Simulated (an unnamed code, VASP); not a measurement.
# Cross-check of Al2O3 between VASP and the unnamed code, part 2 of 2

Aim: how closely do two programs agree when they are given the same cell, functional and k mesh? The cell is taken from a series of runs on this material, whose earlier steps may have relaxed, scaled, displaced or heated it; both programs get it as it stands.

VASP 6.6.1 and the unnamed code.

So far: Set-up; VASP: relaxation of cell and atoms, PBEsol; the unnamed code: relaxation of cell and atoms, PBEsol; Side by side.

## 5. The unnamed code: zone-centre phonons, PBEsol

Level of this step: the unnamed code beside VASP: Kohn-Sham DFT, plane waves, PBEsol (unnamed code).

Second derivatives magnify differences that forces hide, and they need a tight electronic threshold.

The cell is taken from a series of runs on this material, whose earlier steps may have relaxed, scaled, displaced or heated it; both programs get it as it stands.

input.yaml reads:

```yaml
crystal:
  lattice:
    - [2.9884050451, 0.0, 0.0]
    - [-1.4942025226, 2.5880346859, 0.0]
    - [0.0, 0.0, 8.0243877371]
  atoms:
    - { symbol: Al, position: [0.0, 0.0, 0.2916311695] }
    - { symbol: Al, position: [0.0, 0.0, 0.7083688305] }
    - { symbol: O, position: [0.3333333333, 0.6666666667, 0.217528021] }
    - { symbol: O, position: [0.6666666667, 0.3333333333, 0.782471979] }
    - { symbol: O, position: [0.0, 0.0, 0.5] }
kpoints:
  mp_grid: { grid: [9, 9, 4] }
hamiltonian:
  xc: pbesol
  pseudopotentials: { kind: paw, paw: { folder: soft_1 }, xc_functional: pbe }
scf:
  occupations: { method: fixed }
output:
  eigenvalues: true
basis:
  ecutwfc: 600.0
phonons:
  method: dfpt
  dielectric: true
  rigid_motions: translations
```

Run with:

```sh
$ dft run input.yaml --threads 4 --pin off --max-ram 16384MiB --backend cpu --events-out ev --progress --plain --runs-dir out
```

Numbers of over 12 decimals in the logs are rounded to 6 here.

The log of the run:

```text
[...]
Crystal: 5 atoms, lattice volume = 62.061 Å³
Basis set: ecut = 600 eV, 2043 PW (Γ), exchange–correlation on 48×48×144 points (8 copies of the dense FFT grid, shifted against one another)
Bands: 17, of which v1, the nominal top of the filled ones, is band 12 counted from 1 (11 counted from 0)
Symmetry: 12 space group operations
k-points: 95 of 324 (irreducible under 2 space group operations, time reversal used)
[...]
ω (cm⁻¹)  modes    IR ((D/Å)²/amu)
[...]
optical modes at Γ + LO–TO along q̂ = [0.0000, 1.0000, 0.0000]:
      ω (cm⁻¹)  modes    IR ((D/Å)²/amu)
[...]
optical modes at Γ + LO–TO along q̂ = [0.0000, 0.0000, 1.0000]:
      ω (cm⁻¹)  modes    IR ((D/Å)²/amu)
[...]
612.05      2            45.4222
        612.31      2             0.0000
        749.42      1             0.0000
       1211.29      1            11.4907
[key lines of the parts left out:]
SCF converged after 10 iterations
Free energy (F): -2737.892166 eV
Fermi energy:    4.445594 eV
```

It took 35 s on 4 threads of Intel Xeon Platinum 8488C (Sapphire Rapids), shared host; peak memory 1 GiB.

## 6. VASP: zone-centre phonons, PBEsol

The same cell, functional and mesh now go to VASP, with its own data sets.

INCAR reads:

```
SYSTEM = Al2O3
PREC = Accurate
ENCUT = 600
EDIFF = 1E-08
NELM = 120
ISMEAR = 0
SIGMA = 0.01
LREAL = .FALSE.
ALGO = Normal
GGA = PS
NBANDS = 18
LORBIT = 11
LWAVE = .FALSE.
LCHARG = .FALSE.
ISIF = 2
IBRION = 8
LEPSILON = .TRUE.
LASPH = .TRUE.
GGA_COMPAT = .FALSE.
EFERMI = MIDGAP
KPAR = 2
```

POSCAR reads:

```
Al2O3
1.0
    2.9884050451      0.0000000000      0.0000000000
   -1.4942025226      2.5880346859      0.0000000000
    0.0000000000      0.0000000000      8.0243877371
Al O
2 3
Direct
    0.0000000000      0.0000000000      0.2916311695
    0.0000000000      0.0000000000      0.7083688305
    0.3333333333      0.6666666667      0.2175280210
    0.6666666667      0.3333333333      0.7824719790
    0.0000000000      0.0000000000      0.5000000000
```

KPOINTS reads:

```
Automatic mesh
0
Gamma
9 9 4
0 0 0
```

PAW data sets: Al and O (PBE family, release 64).

Run with:

```sh
$ mpirun -np 2 vasp_std
```

The log of the run:

```text
[banner, memory and clock lines left out]
running    2 mpi-ranks, on    1 nodes
[...]
[... a notice as in an earlier step ...]

 LDA part: xc-table for (Slater+PW92), standard interpolation
 POSCAR, INCAR and KPOINTS ok, starting setup
[...]
entering main loop
       N       E                     dE             d eps       ncg     rms          rms(c)
DAV:   1     0.128922576829E+03    0.12892E+03   -0.13562E+04  1548   0.135E+03
DAV:   2    -0.344967520951E+02   -0.16342E+03   -0.15893E+03  1962   0.273E+02
DAV:   3    -0.428856361152E+02   -0.83889E+01   -0.83672E+01  1898   0.685E+01
DAV:   4    -0.429597711921E+02   -0.74135E-01   -0.74108E-01  2134   0.705E+00
[...]
DAV:  15    -0.377570759379E+02   -0.18785E-06   -0.28096E-07  1824   0.406E-03    0.429E-04
DAV:  16    -0.377570759809E+02   -0.42943E-07   -0.18455E-08  1702   0.113E-03    0.145E-04
DAV:  17    -0.377570759807E+02    0.16939E-09   -0.46368E-09  1422   0.549E-04
   1 F= -.37757076E+02 E0= -.37757076E+02  d E =0.000000E+00
[...]
RMM:  12    -0.358103043485E+00   -0.43915E-09   -0.42790E-09  4480   0.255E-05    0.204E-07
 first order change of Fermi-energy  -0.25374E-03
 force on displaced ion       5 direction 1 :  -0.336   0.000   0.000
 Born effective charge ion    5 direction 1 :  -1.527   0.000   0.000
 Linear response progress:
  Degree of freedom:   6/  6
       N       E                     dE             d eps       ncg     rms          rms(c)
RMM:   1    -0.399643112778E+00   -0.39964E+00    0.54325E-01  2967   0.343E+00
RMM:   2    -0.397735205163E+00    0.19079E-02   -0.57986E-03  2484   0.395E-01    0.254E-01
RMM:   3    -0.397019058479E+00    0.71615E-03   -0.38985E-03  2409   0.309E-01    0.119E-01
RMM:   4    -0.398789990541E+00   -0.17709E-02   -0.49785E-03  2715   0.274E-01    0.291E-02
[...]
RMM:  14    -0.398159169513E+00    0.20005E-08   -0.66763E-07  2647   0.233E-05    0.599E-07
RMM:  15    -0.398159196934E+00   -0.27421E-07   -0.70478E-07  2005   0.211E-05    0.184E-07
RMM:  16    -0.398159197331E+00   -0.39673E-09   -0.76382E-07  1828   0.208E-05    0.362E-08
 first order change of Fermi-energy  -0.13455E-04
 force on displaced ion       5 direction 3 :  -0.000  -0.000 -62.204
 Born effective charge ion    5 direction 3 :  -0.000  -0.000  -1.781
 Born effective charges drift removed
 Linear response finished
```

Parts of OUTCAR (step 6):

```text
 MACROSCOPIC STATIC DIELECTRIC TENSOR IONIC CONTRIBUTION
 ------------------------------------------------------
          28.898182    -0.000000     0.000000
          -0.000000    28.898182    -0.000000
           0.000000    -0.000000     0.999765
 ------------------------------------------------------

[... 1 part as in an earlier step ...]
```

The dielectric response converges more slowly with the mesh than energies do, so tensor and charges may still move on a finer one.

## 7. Side by side

What differs besides the data sets and the points named for the pairs above, as far as they apply: fixed occupations in the unnamed code, narrow Gaussian smearing in VASP; VASP's response is taken on the typed mesh, the unnamed code refines its own for the field response alone. Total energies have different zeros and are not compared.

Compared:

```csv
quantity,unnamed code,VASP,difference
ε∞ xx,2.93,2.93,+0.14 %
ε∞ yy,2.93,2.93,+0.14 %
ε∞ zz,2.49,2.48,+0.25 %
Born charge of Al1 (mean of the diagonal) (e),2.51,2.50,+0.02
Born charge of O3 (mean of the diagonal) (e),-1.71,-1.69,-0.02
optical mode 1 to 2 (cm⁻¹),48.0,47.8,+0.2
optical mode 3 to 4 (cm⁻¹),81.5,78.4,+3.87 %
optical mode 5 (cm⁻¹),372.1,374.8,-0.73 %
optical mode 6 (cm⁻¹),507.3,511.5,-0.82 %
optical mode 7 to 8 (cm⁻¹),612.0,617.0,-0.80 %
optical mode 9 to 10 (cm⁻¹),612.3,617.3,-0.80 %
optical mode 11 (cm⁻¹),749.4,751.9,-0.33 %
optical mode 12 (cm⁻¹),1148.0,1157.8,-0.84 %
```

Modes are paired by rising frequency, not by their patterns, so a pair may set unlike modes beside each other; they are those without the splitting of longitudinal modes.

## 8. Results

* difference in edge c after relaxation, in the typed setting (relaxation of cell and atoms, PBEsol): 4.0 %
* r.m.s. difference of the optical zone-centre modes, each program's sorted by frequency (zone-centre phonons, PBEsol): 4.5 cm⁻¹
* difference in optical mode 3 to 4 (zone-centre phonons, PBEsol): +3.9 %

**Reading.** The difference in edge c after relaxation, in the typed setting is 4.0 % (relaxation of cell and atoms, PBEsol), beyond the 1.2 % picked in this series as the mark of a large difference, as far as the stopping tolerances let one tell. The two walks of the relaxation of cell and atoms, PBEsol pair probably ended in different structures or states, so their differences don't measure the programs' agreement. What causes the difference of the relaxation of cell and atoms, PBEsol pair stays open here. Among the rows given in per cent, the largest difference of the zone-centre phonons, PBEsol pair is in optical mode 3 to 4, +3.9 %. 1 further pair of this series is not shown here. Such differences can come from data sets, numerical settings and the points named under the comparisons, not from the functional's error against experiment.

[Lines on the potential files, build, host, timing and source positions are cut from VASP's logs without a mark.]

[Logs are printed without paths, hosts, clocks, repeated set-up lines and the standing remarks that a program may print on its own settings, such as how far it seeks lower states.]

[Hosts, paths, dates, database ids (printed as entryN), source tags and the programs' standing remarks are cut or masked in the printed files.]

[VASP runs that did not converge can be left out without a line of their own.]
